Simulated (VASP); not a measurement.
# MgTi5 (P-6m2) in VASP: notebook, part 2 of 2

VASP 6.6.1. The steps go on from the part before.

**3. Single point, PBEsol+D3(BJ)**

Input file INCAR:

```
  PREC = Accurate
  ENCUT = 520
  EDIFF = 1E-6
  ISMEAR = 0
  SIGMA = 0.1
  LREAL = F
  LASPH = T
  NELM = 80
  ALGO = Normal
  ISIF = 2
  LWAVE = F
  LCHARG = F
  GGA = PS
  IVDW = 12
  NBANDS = 40
```

Input file KPOINTS:

```
Automatic mesh
0
Gamma
  8 8 2
```

Input file POSCAR:

```
MgTi5
1.0
    2.9587458300      0.0000000000      0.0000000000
   -1.4793729100      2.5623490500      0.0000000000
    0.0000000000      0.0000000000     14.3233950000
Mg Ti
1 5
Direct
    0.0000000000      0.0000000000      0.0000000000
    0.3333333333      0.6666666667      0.8205980000
    0.0000000000      0.0000000000      0.6637480000
    0.3333333333      0.6666666667      0.5000000000
    0.0000000000      0.0000000000      0.3362520000
    0.3333333333      0.6666666667      0.1794020000
```

Potentials or basis: VASP PAW PBE potentials, release 64 (Mg, Ti_sv).

Launch:

```console
cat potpaw_PBE.64/Mg/POTCAR potpaw_PBE.64/Ti_sv/POTCAR > POTCAR
mpirun -np 1 vasp_std > vasp.out
```

OUTCAR:

```text
PREC = Accurate
   ENCUT = 520
   EDIFF = 1E-6
   ISMEAR = 0
   LREAL = F
   LASPH = T
   NELM = 80
   ISIF = 2
   GGA = PS
   IVDW = 12
 IVDW          = 12

 ion  position               nearest neighbor table
   1  0.000  0.000  0.000-   2 3.09   6 3.09   2 3.09   6 3.09   2 3.09   6 3.09
   2  0.333  0.667  0.821-   3 2.82   3 2.82   3 2.82   1 3.09   1 3.09   1 3.09
   3  0.000  0.000  0.664-   2 2.82   2 2.82   2 2.82   4 2.90   4 2.90   4 2.90
   4  0.333  0.667  0.500-   3 2.90   5 2.90   3 2.90   5 2.90   3 2.90   5 2.90
   5  0.000  0.000  0.336-   6 2.82   6 2.82   6 2.82   4 2.90   4 2.90   4 2.90
   6  0.333  0.667  0.179-   5 2.82   5 2.82   5 2.82   1 3.09   1 3.09   1 3.09

  LATTYP: Found a hexagonal cell.
 ALAT       =     2.9587458300
 C/A-ratio  =     4.8410359737

  Lattice vectors:

 A1 = (   2.9587458300,   0.0000000000,   0.0000000000)
 A2 = (  -1.4793729100,   2.5623490500,   0.0000000000)
 A3 = (   0.0000000000,   0.0000000000,  14.3233950000)

Analysis of symmetry for initial positions (statically):
=====================================================================
 Subroutine PRICEL returns:
 Original cell was already a primitive cell.

 Routine SETGRP: Setting up the symmetry group for a
 hexagonal supercell.

 Subroutine GETGRP returns: Found 12 space group operations
 (whereof 12 operations were pure point group operations)
 out of a pool of 24 trial point group operations.

The static configuration has the point symmetry D_3h.

Analysis of symmetry for dynamics (positions and initial velocities):
=====================================================================
 Subroutine PRICEL returns:
 Original cell was already a primitive cell.

 Routine SETGRP: Setting up the symmetry group for a
 hexagonal supercell.

 Subroutine GETGRP returns: Found 12 space group operations
 (whereof 12 operations were pure point group operations)
 out of a pool of 24 trial point group operations.

The dynamic configuration has the point symmetry D_3h.

 Subroutine INISYM returns: Found 12 space group operations
 (whereof 12 operations are pure point group operations),
 and found     1 'primitive' translations

----------------------------------------------------------------------------------------

                                     Primitive cell

  volume of cell :     108.5905

  direct lattice vectors                    reciprocal lattice vectors
     2.958745830  0.000000000  0.000000000     0.337981042  0.195133445  0.000000000
    -1.479372910  2.562349050  0.000000000     0.000000000  0.390266892  0.000000000
     0.000000000  0.000000000 14.323395000     0.000000000  0.000000000  0.069815850

  length of vectors
     2.958745830  2.958745826 14.323395000     0.390266891  0.390266892  0.069815850

  position of ions in fractional coordinates (direct lattice)
     0.000000000  0.000000000  0.000000000
     0.333333333  0.666666667  0.820598000
     0.000000000  0.000000000  0.663748000
     0.333333333  0.666666667  0.500000000
     0.000000000  0.000000000  0.336252000
     0.333333333  0.666666667  0.179402000

  ion indices of the primitive-cell ions
   primitive index   ion index
                 1           1
                 2           2
                 3           3
                 4           4
[... 31 lines left out ...]
  0.000000  0.000000  0.000000      1.000000
  0.125000 -0.000000  0.000000      6.000000
  0.250000 -0.000000  0.000000      6.000000
  0.375000 -0.000000  0.000000      6.000000
  0.500000 -0.000000  0.000000      3.000000
  0.125000  0.125000  0.000000      6.000000
[... 12 lines left out ...]
  0.250000  0.250000  0.500000      6.000000
  0.375000  0.250000  0.500000      6.000000
   k-points           NKPTS =     20   k-points in BZ     NKDIM =     20   number of bands    NBANDS=     40
   number of dos      NEDOS =    301   number of ions     NIONS =      6
   total plane-waves  NPLWV =  62208
   dimension x,y,z NGX =    24 NGY =   24 NGZ =  108
   dimension x,y,z NGXF=    48 NGYF=   48 NGZF=  216
   ions per type =               1   5
   NGX,Y,Z   is equivalent  to a cutoff of  13.49, 13.49, 12.54 a.u.
   NGXF,Y,Z  is equivalent  to a cutoff of  26.97, 26.97, 25.07 a.u.
 SYSTEM =  unknown system
   PREC   = accura    normal or accurate (medium, high low for compatibility)
   ISTART =      0    job   : 0-new  1-cont  2-samecut
   ICHARG =      2    charge: 1-file 2-atom 10-const
   ISPIN  =      1    spin polarized calculation?
   LNONCOLLINEAR =      F non collinear calculations
   LSORBIT =      F    spin-orbit coupling
   LASPH  =      T    aspherical Exc in radial PAW
   ENCUT  =  520.0 eV  38.22 Ry    6.18 a.u.   5.50  5.50 26.63*2*pi/ulx,y,z
   NELM   =     80;   NELMIN=  2; NELMDL= -5     # of ELM steps
   EDIFF  = 0.1E-05   stopping-criterion for ELM
   LREAL  =      F    real-space projection
   EDIFFG = 0.1E-04   stopping-criterion for IOM
   NSW    =      0    number of steps for IOM
   IBRION =     -1    ionic relax: 0-MD 1-quasi-New 2-CG
   NFREE  =      0    steps in history (QN), initial steepest desc. (CG)
   ISIF   =      2    stress and relaxation
   ISYM   =      2    0-nonsym 1-usesym 2-fastsym
   POTIM  = 0.5000    time-step for ionic-motion
   TEBEG  =    0.0;   TEEND  =   0.0 temperature during run
   PSTRESS=    0.0 pullay stress
   NELECT =      62.0000    total number of electrons
   NUPDOWN=      -1.0000    fix difference up-down
   EMIN   =  10.00;   EMAX   =-10.00  energy-range for DOS
   EFERMI =   0.00;   METHOD = LEGACY
   ISMEAR =     0;   SIGMA  =   0.10  broadening in eV -4-tet -1-fermi 0-gaus
   EFERMI_NEDOS =   21; number of points for ismear=-14 and -15
   IALGO  =     38    algorithm
   IMIX   =      4    mixing-type and parameters
     AMIX     =   0.40;   BMIX     =  1.00
     AMIX_MAG =   1.60;   BMIX_MAG =  1.00
  volume/ion in A,a.u.               =      18.10       122.13
  Fermi-wavevector in a.u.,A,eV,Ry     =   1.358130  2.566494 25.096188  1.844518
  Thomas-Fermi vector in A             =   2.484990
   LORBIT       =      0    0 simple, 1 ext, 2 COOP (PROOUT), +10 PAW based schemes
   GGA     = PS    functional components
   LHFCALC =     F    Hartree Fock is set to
   AEXX    =    0.0000 exact exchange contribution
   IVDW    =    12    specifies the selected vdW correction
   LEPSILON=     F    determine dielectric tensor
   LRPA    =     F    only Hartree local field effects (RPA)
 non-spin polarized calculation
 Gauss-broadening in eV      SIGMA  =   0.10
  energy-cutoff  :      520.00
  volume of cell :      108.59
 maximum number of plane-waves:      2993
 NGX is ok and might be reduce to    24
   NGX = 11   NGY = 11   NGZ = 53

 number of electron      62.0000003 magnetization

 Free energy of the ion-electron system (eV)
  ---------------------------------------------------
  ext. energy  EPLUGINS =         0.00000000
  ---------------------------------------------------
  free energy    TOTEN  =       -43.00307279 eV

  energy without entropy =      -42.97037182  energy(sigma->0) =      -42.98672230

 E-fermi :   7.0215     XC(G=0): -11.0697

 val. band max:        7.0055595931   @ k =   0.1250  -0.0000   0.5000
 cond. band min:       7.0224245571   @ k =   0.1250   0.1250   0.0000
 fundamental gap:      0.0168649640
 Fermi energy:         7.0214719884

 k-point     1 :       0.0000    0.0000    0.0000
  band No.  band energies     occupation
      1     -49.5878      2.00000
      2     -49.5815      2.00000
      3     -49.5287      2.00000
      4     -49.4763      2.00000
      5     -49.4479      2.00000
      6     -26.2308      2.00000
[... 849 lines left out ...]
     39       8.7464      0.00000
     40       9.1848      0.00000

------------------------ aborting loop because EDIFF is reached ----------------------------------------

 Edisp (eV)   -3.18885

 E8    (eV) :    -2.2177

  FORCE on cell =-STRESS in cart. coord.  units (eV):
  Direction    XX          YY          ZZ          XY          YZ          ZX
  --------------------------------------------------------------------------------------
  -------------------------------------------------------------------------------------
  Total      -5.93373    -5.93373    -5.60136    -0.00000     0.00000     0.00000
  in kB     -87.54808   -87.54808   -82.64413    -0.00000     0.00000     0.00000
  external pressure =      -85.91 kB  Pullay stress =        0.00 kB

 VOLUME and BASIS-vectors are now :
 -----------------------------------------------------------------------------
  energy-cutoff  :      520.00
  volume of cell :      108.59
      direct lattice vectors                 reciprocal lattice vectors
     2.958745830  0.000000000  0.000000000     0.337981042  0.195133445  0.000000000
    -1.479372910  2.562349050  0.000000000     0.000000000  0.390266892  0.000000000
     0.000000000  0.000000000 14.323395000     0.000000000  0.000000000  0.069815850

 POSITION                                       TOTAL-FORCE (eV/Angst)
 -----------------------------------------------------------------------------------
      0.00000      0.00000      0.00000        -0.000000      0.000000      0.000000
      0.00000      1.70823     11.75375         0.000000     -0.000000     -0.298947
      0.00000      0.00000      9.50712        -0.000000     -0.000000      0.056114
      0.00000      1.70823      7.16170         0.000000     -0.000000      0.000000
      0.00000      0.00000      4.81627        -0.000000      0.000000     -0.056114
      0.00000      1.70823      2.56965         0.000000      0.000000      0.298947
 -----------------------------------------------------------------------------------
    total drift:                                0.000001     -0.000000     -0.000000

  FREE ENERGIE OF THE ION-ELECTRON SYSTEM (eV)
  ---------------------------------------------------
  free  energy   TOTEN  =       -46.1919264983 eV

  energy  without entropy=      -46.1592255269  energy(sigma->0) =      -46.17557601
```

stdout:

```text
POSCAR found type information on POSCAR MgTi
 POSCAR found :  2 types and       6 ions
 scaLAPACK will be used
 -----------------------------------------------------------------------------
|                                                                             |
|                                                                             |
|     You enforced a specific xc type in the INCAR file but a different       |
|     I HOPE YOU KNOW WHAT YOU ARE DOING!                                     |
|                                                                             |
 -----------------------------------------------------------------------------

 LDA part: xc-table for (Slater+PW92), standard interpolation
 POSCAR, INCAR and KPOINTS ok, starting setup
 FFT: planning ... GRIDC
 FFT: planning ... GRID_SOFT
 FFT: planning ... GRID
 WAVECAR not read
 entering main loop
```

Run time: 3.2 min. Hardware: 1 thread of Intel Xeon 8259CL, shared host; peak memory 0.28 GiB.

What came out:

| Property | Result |
| --- | --- |
| Free energy | -46.1919 eV |
| Pressure | -8.6 GPa |
| Largest force | 0.299 eV/Å |
| Band gap on the k mesh | zero (bands 31 and 32 overlap by 0.96 eV) |
| Dispersion energy per atom | -0.531 eV |

Forces in eV/Å, atoms in the order of the input:
```
Mg   0.000  0.000  0.000
Ti   0.000  0.000 -0.299
Ti   0.000  0.000  0.056
Ti   0.000  0.000  0.000
Ti   0.000  0.000 -0.056
Ti   0.000  0.000  0.299
```

Caveat: three body term missing; the cell stands under tension; the PAW data sets were made with another functional, which shifts forces and pressure a little.
